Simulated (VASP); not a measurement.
# GaNi (P4/mmm) in VASP: further runs

GaNi is run at these levels: PBEsol; tasks: single point.

All numbers are computed with VASP 6.6.1; they aren't measurements. Logs are shortened: lines on timing, memory, paths and dates and some standing lists are left out, and cuts for length are marked.

## 1. The cell of the first run

Symmetry: P4/mmm, No. 123, tetragonal system. The conventional cell has a = 2.958 Å, b = 2.958 Å, c = 2.742 Å, α = 90.00°, β = 90.00°, γ = 90.00°. Ga (site symmetry 4/mmm) has 8 Ni at 2.50 Å and 6 Ga at 2.74 to 2.96 Å within 3.3 Å. Within 3.3 Å of Ni (site symmetry 4/mmm) lie 8 Ga at 2.50 Å and 6 Ni at 2.74 to 2.96 Å.

## 2. Single point, PBEsol (strain +0.025 along x and y, -0.050 along z)

INCAR

```
ALGO = Fast
EDIFF = 1E-7
ENCUT = 520
GGA = PS
ISIF = 2
ISMEAR = 0
LASPH = True
LCHARG = False
LREAL = False
LWAVE = False
NBANDS = 18
NELM = 60
PREC = Accurate
SIGMA = 0.15
```

KPOINTS

```
k-points
0
Gamma
  16 16 16
```

POSCAR

```
GaNi
1.0
    2.9581500000      0.0000000000      0.0000000000
    0.0000000000      2.9581500000      0.0000000000
    0.0000000000      0.0000000000      2.7417000000
Ga Ni
1 1
Direct
    0.0000000000      0.0000000000      0.0000000000
    0.5000000000      0.5000000000      0.5000000000
```

Potentials or basis: VASP PAW PBE potentials, release 64 (Ga_d, Ni).

Started as:

```
$ cat potpaw_PBE.64/Ga_d/POTCAR potpaw_PBE.64/Ni/POTCAR > POTCAR
$ mpirun -np 1 vasp_std > vasp.out
```

OUTCAR:

```text
EDIFF = 1E-7
   ENCUT = 520
   GGA = PS
   ISIF = 2
   ISMEAR = 0
   LASPH = True
   LREAL = False
   NELM = 60
   PREC = Accurate

 ion  position               nearest neighbor table
   1  0.000  0.000  0.000-   2 2.50   2 2.50   2 2.50   2 2.50   2 2.50   2 2.50   2 2.50   2 2.50

   2  0.500  0.500  0.500-   1 2.50   1 2.50   1 2.50   1 2.50   1 2.50   1 2.50   1 2.50   1 2.50

  LATTYP: Found a simple tetragonal cell.
 ALAT       =     2.9581500000
 C/A-ratio  =     0.9268292683

  Lattice vectors:

 A1 = (   2.9581500000,   0.0000000000,   0.0000000000)
 A2 = (   0.0000000000,   2.9581500000,   0.0000000000)
 A3 = (   0.0000000000,   0.0000000000,   2.7417000000)

Analysis of symmetry for initial positions (statically):
=====================================================================
 Subroutine PRICEL returns:
 Original cell was already a primitive cell.

 Routine SETGRP: Setting up the symmetry group for a
 simple tetragonal supercell.

 Subroutine GETGRP returns: Found 16 space group operations
 (whereof 16 operations were pure point group operations)
 out of a pool of 16 trial point group operations.

The static configuration has the point symmetry D_4h.

Analysis of symmetry for dynamics (positions and initial velocities):
=====================================================================
 Subroutine PRICEL returns:
 Original cell was already a primitive cell.

 Routine SETGRP: Setting up the symmetry group for a
 simple tetragonal supercell.

 Subroutine GETGRP returns: Found 16 space group operations
 (whereof 16 operations were pure point group operations)
 out of a pool of 16 trial point group operations.

The dynamic configuration has the point symmetry D_4h.

 Subroutine INISYM returns: Found 16 space group operations
 (whereof 16 operations are pure point group operations),
 and found     1 'primitive' translations

----------------------------------------------------------------------------------------

                                     Primitive cell

  volume of cell :      23.9917

  direct lattice vectors                    reciprocal lattice vectors
     2.958150000  0.000000000  0.000000000     0.338049119  0.000000000  0.000000000
     0.000000000  2.958150000  0.000000000     0.000000000  0.338049119  0.000000000
     0.000000000  0.000000000  2.741700000     0.000000000  0.000000000  0.364737207

  length of vectors
     2.958150000  2.958150000  2.741700000     0.338049119  0.338049119  0.364737207

[... 79 lines left out ...]
   NELM   =     60;   NELMIN=  2; NELMDL= -5     # of ELM steps
   EDIFF  = 0.1E-06   stopping-criterion for ELM
   LREAL  =      F    real-space projection
   EDIFFG = 0.1E-05   stopping-criterion for IOM
   NSW    =      0    number of steps for IOM
   IBRION =     -1    ionic relax: 0-MD 1-quasi-New 2-CG
   NFREE  =      0    steps in history (QN), initial steepest desc. (CG)
   ISIF   =      2    stress and relaxation
   ISYM   =      2    0-nonsym 1-usesym 2-fastsym
   POTIM  = 0.5000    time-step for ionic-motion
   TEBEG  =    0.0;   TEEND  =   0.0 temperature during run
   PSTRESS=    0.0 pullay stress
   NELECT =      23.0000    total number of electrons
   NUPDOWN=      -1.0000    fix difference up-down
   EMIN   =  10.00;   EMAX   =-10.00  energy-range for DOS
   EFERMI =   0.00;   METHOD = LEGACY
   ISMEAR =     0;   SIGMA  =   0.15  broadening in eV -4-tet -1-fermi 0-gaus
   EFERMI_NEDOS =   21; number of points for ismear=-14 and -15
   IALGO  =     68    algorithm
   IMIX   =      4    mixing-type and parameters
     AMIX     =   0.40;   BMIX     =  1.00
     AMIX_MAG =   1.60;   BMIX_MAG =  1.00
  volume/ion in A,a.u.               =      12.00        80.95
  Fermi-wavevector in a.u.,A,eV,Ry     =   1.614225  3.050442 35.452994  2.605722
  Thomas-Fermi vector in A             =   2.709168
   LORBIT       =      0    0 simple, 1 ext, 2 COOP (PROOUT), +10 PAW based schemes
   GGA     = PS    functional components
   LHFCALC =     F    Hartree Fock is set to
   AEXX    =    0.0000 exact exchange contribution
   IVDW    =     0    specifies the selected vdW correction
   LEPSILON=     F    determine dielectric tensor
   LRPA    =     F    only Hartree local field effects (RPA)
 non-spin polarized calculation
 RMM-DIIS sequential band-by-band and
 Gauss-broadening in eV      SIGMA  =   0.15
  energy-cutoff  :      520.00
  volume of cell :       23.99
 maximum number of plane-waves:       663
 NGX is ok and might be reduce to    24
   NGX = 11   NGY = 11   NGZ = 11

 number of electron      22.9999996 magnetization

 Free energy of the ion-electron system (eV)
  ---------------------------------------------------
  ext. energy  EPLUGINS =         0.00000000
  ---------------------------------------------------
  free energy    TOTEN  =       -10.32033249 eV

  energy without entropy =      -10.31041662  energy(sigma->0) =      -10.31537456

 E-fermi :   9.3455     XC(G=0): -13.2529

 val. band max:        9.3451475711   @ k =   0.2500   0.0000   0.3750
 cond. band min:       9.3479616242   @ k =   0.1875   0.0000   0.3750
 fundamental gap:      0.0028140531
 Fermi energy:         9.3455322758

 k-point     1 :       0.0000    0.0000    0.0000
  band No.  band energies     occupation
      1      -5.9539      2.00000
      2      -5.8626      2.00000
      3      -5.5825      2.00000
      4      -5.5390      2.00000
      5      -5.5390      2.00000
      6      -2.9090      2.00000
[... 481 lines left out ...]
      5      -5.5367      2.00000
      6       1.0943      2.00000
[... 10 lines left out ...]
     17      23.5757      0.00000
     18      24.5813      0.00000

 [... further k-points ...]

------------------------ aborting loop because EDIFF is reached ----------------------------------------

  FORCE on cell =-STRESS in cart. coord.  units (eV):
  Direction    XX          YY          ZZ          XY          YZ          ZX
  --------------------------------------------------------------------------------------
  -------------------------------------------------------------------------------------
  Total       -0.3738321     -0.3738321      0.2096586      0.0000000      0.0000000      0.0000000
  in kB      -24.9647274    -24.9647274     14.0011261      0.0000000      0.0000000      0.0000000
  external PRESSURE =     -11.9761095 kB  Pullay stress =       0.0000000 kB

 VOLUME and BASIS-vectors are now :
 -----------------------------------------------------------------------------
  energy-cutoff  :      520.00
  volume of cell :       23.99
      direct lattice vectors                 reciprocal lattice vectors
     2.958150000  0.000000000  0.000000000     0.338049119  0.000000000  0.000000000
     0.000000000  2.958150000  0.000000000     0.000000000  0.338049119  0.000000000
     0.000000000  0.000000000  2.741700000     0.000000000  0.000000000  0.364737207

 POSITION                                       TOTAL-FORCE (eV/Angst)
 -----------------------------------------------------------------------------------
      0.00000      0.00000      0.00000         0.000000      0.000000      0.000000
      1.47907      1.47907      1.37085         0.000000      0.000000      0.000000
 -----------------------------------------------------------------------------------
    total drift:                                0.000000      0.000000     -0.000000

  FREE ENERGIE OF THE ION-ELECTRON SYSTEM (eV)
  ---------------------------------------------------
  free  energy   TOTEN  =       -10.3203324922 eV

  energy  without entropy=      -10.3104166211  energy(sigma->0) =      -10.31537456
```

Run time: 63 s. Hardware: 1 thread of Intel Xeon 6975P-C (Granite Rapids), shared host; peak memory 0.29 GiB.

Results:

| Quantity | Value |
| --- | --- |
| Free energy | -10.3203 eV |
| Pressure | -1.2 GPa |

Caveat: the cell differs from its parent crystal (strain +0.025 along x and y, -0.050 along z); the PAW data sets were made with another functional, which shifts forces and pressure a little. Spin polarisation is off, so any magnetic state and its effect on volume and gap are missing.

## 3. Single point, PBEsol (strain +0.000 along x and y, +0.025 along z)

INCAR

```
SYSTEM = GaNi
PREC = Accurate
ENCUT = 520
EDIFF = 1E-7
ISMEAR = 0
SIGMA = 0.15
LREAL = .False.
LASPH = .True.
NELM = 60
ALGO = Fast
ISIF = 2
LWAVE = .False.
LCHARG = .False.
GGA = PS
NBANDS = 18
```

KPOINTS

```
regular mesh
0
Gamma
  16 16 16
  0 0 0
```

POSCAR

```
GaNi
1.0
    2.8860000000      0.0000000000      0.0000000000
    0.0000000000      2.8860000000      0.0000000000
    0.0000000000      0.0000000000      2.9581500000
Ga Ni
1 1
Direct
    0.0000000000      0.0000000000      0.0000000000
    0.5000000000      0.5000000000      0.5000000000
```

Potentials or basis: VASP PAW PBE potentials, release 64 (Ga_d, Ni).

Started as:

```
$ cat potpaw_PBE.64/Ga_d/POTCAR potpaw_PBE.64/Ni/POTCAR > POTCAR
$ mpirun -np 1 vasp_std > vasp.out
```

It took 78 s on 1 thread of Intel Xeon 6975P-C (Granite Rapids), shared host; peak memory 0.29 GiB.

Results (log left out):

```yaml
Free_energy: -10.3171 eV
Pressure: -5.8 GPa
```

Stress tensor (GPa, compression positive):
```
-5.59  0.00  0.00
 0.00 -5.59  0.00
 0.00  0.00 -6.35
```

Levels at points of the mesh, in eV from the Fermi level:
```tsv
k point	band 9	band 10	band 11	band 12	band 13	band 14	band 15	band 16
(0.00, 0.00, 0.00)	-1.39	-1.39	-1.33	4.28	5.13	5.13	10.09	10.65
(0.50, 0.00, 0.00)	-2.28	-2.13	-1.38	-0.56	9.61	10.29	11.35	11.40
(0.50, 0.50, 0.00)	-2.71	-1.82	-1.82	-0.89	1.45	2.41	10.78	14.33
(0.00, 0.00, 0.50)	-2.14	-2.14	-1.33	-0.73	10.05	10.05	11.58	12.09
(0.50, 0.00, 0.50)	-2.80	-1.75	-1.73	-0.95	1.32	2.17	11.37	14.93
(0.50, 0.50, 0.50)	-0.93	-0.86	0.37	3.44	3.44	3.47	3.91	3.91
```

Caveat: the cell differs from its parent crystal (strain +0.000 along x and y, +0.025 along z); the PAW data sets were made with another functional, which shifts forces and pressure a little. Spin polarisation is off, so any magnetic state and its effect on volume and gap are missing.
